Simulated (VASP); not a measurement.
InBi:

```
CELL_PARAMETERS angstrom
4.95890 0.00000 0.00000
0.00000 4.95890 0.00000
0.00000 0.00000 4.83960
ATOMIC_POSITIONS crystal
In 0.00000 0.00000 0.00000
In 0.50000 0.50000 0.00000
Bi 0.00000 0.50000 0.39180
Bi 0.50000 0.00000 0.60820
```

| Quantity | Value |
| --- | --- |
| Program | VASP 6.6.1 |
| Task | relaxation of cell and atoms |
| Functional | PBEsol |
| Dispersion | D3(BJ) |
| Potentials or basis | VASP PAW PBE potentials, release 64 (In_d, Bi_d) |
| Cutoff | 600 eV |
| k mesh | 6 × 6 × 6, shifted |
| Occupations | fermi-dirac, width 0.15 eV |
| Spin | no spin polarisation |

At the start: pressure -2.9 GPa; volume 29.75 Å³/atom.

Question: How do energy, volume and symmetry change on relaxing?

Answer: Over 31 steps the energy falls by 24.3 meV/atom and the volume is 27.39 Å³/atom (-7.9 %); space group P4/nmm (No. 129, to 0.1 Å) before and after.

Step by step:
```csv
step,energy change (eV),largest force (eV/Å),pressure (GPa),volume (Å³)
1,0.0000,0.0699,-2.87,119.01
2,-0.0599,0.2834,1.13,110.06
3,-0.0664,0.2299,0.04,112.08
4,-0.0716,0.1951,0.06,111.93
5,-0.0819,0.0995,0.03,111.46
6,-0.0815,0.0157,0.16,110.49
7,-0.0842,0.0196,0.09,110.92
8,-0.0844,0.0369,0.05,111.06
9,-0.0844,0.0315,0.05,111.03
10,-0.0855,0.0233,-0.11,111.31
11,-0.0860,0.0163,-0.26,111.55
12,-0.0860,0.0032,-0.56,112.02
13,-0.0861,0.0112,-0.41,111.76
14,-0.0864,0.0104,-0.42,111.73
15,-0.0871,0.0113,-0.37,111.63
16,-0.0885,0.0125,-0.32,111.42
17,-0.0911,0.0171,-0.23,111.00
18,-0.0952,0.0261,-0.01,110.11
19,-0.0929,0.0103,0.47,108.11
20,-0.0967,0.0291,0.14,109.46
21,-0.0968,0.0236,0.20,109.14
22,-0.0969,0.0263,0.19,109.21
23,-0.0968,0.0054,-0.09,109.51
24,-0.0971,0.0170,0.06,109.36
25,-0.0971,0.0152,0.03,109.37
26,-0.0971,0.0163,0.05,109.37
27,-0.0971,0.0142,0.02,109.47
28,-0.0972,0.0123,-0.02,109.58
29,-0.0972,0.0122,-0.03,109.60
30,-0.0972,0.0123,-0.04,109.64
31,-0.0972,0.0084,-0.01,109.56
```

Final structure:
```
In Bi
1.0
     4.93333    0.00000    0.00000
     0.00000    4.93333    0.00000
     0.00000    0.00000    4.50163
In Bi
2 2
Direct
  0.00000 0.00000 0.00000
  0.50000 0.50000 0.00000
  0.00000 0.50000 0.42674
  0.50000 0.00000 0.57326
```

Caveat: the PAW data sets were made with another functional, which shifts forces and pressure a little.

Cost: the PBEsol+D3(BJ) cell relaxation behind this (4 atoms in its input) took 29 min on one MPI rank of Intel Xeon 8259CL. The command was `mpirun -np 1 vasp_std > vasp.out`. The host was shared with other jobs, which can slow a run.
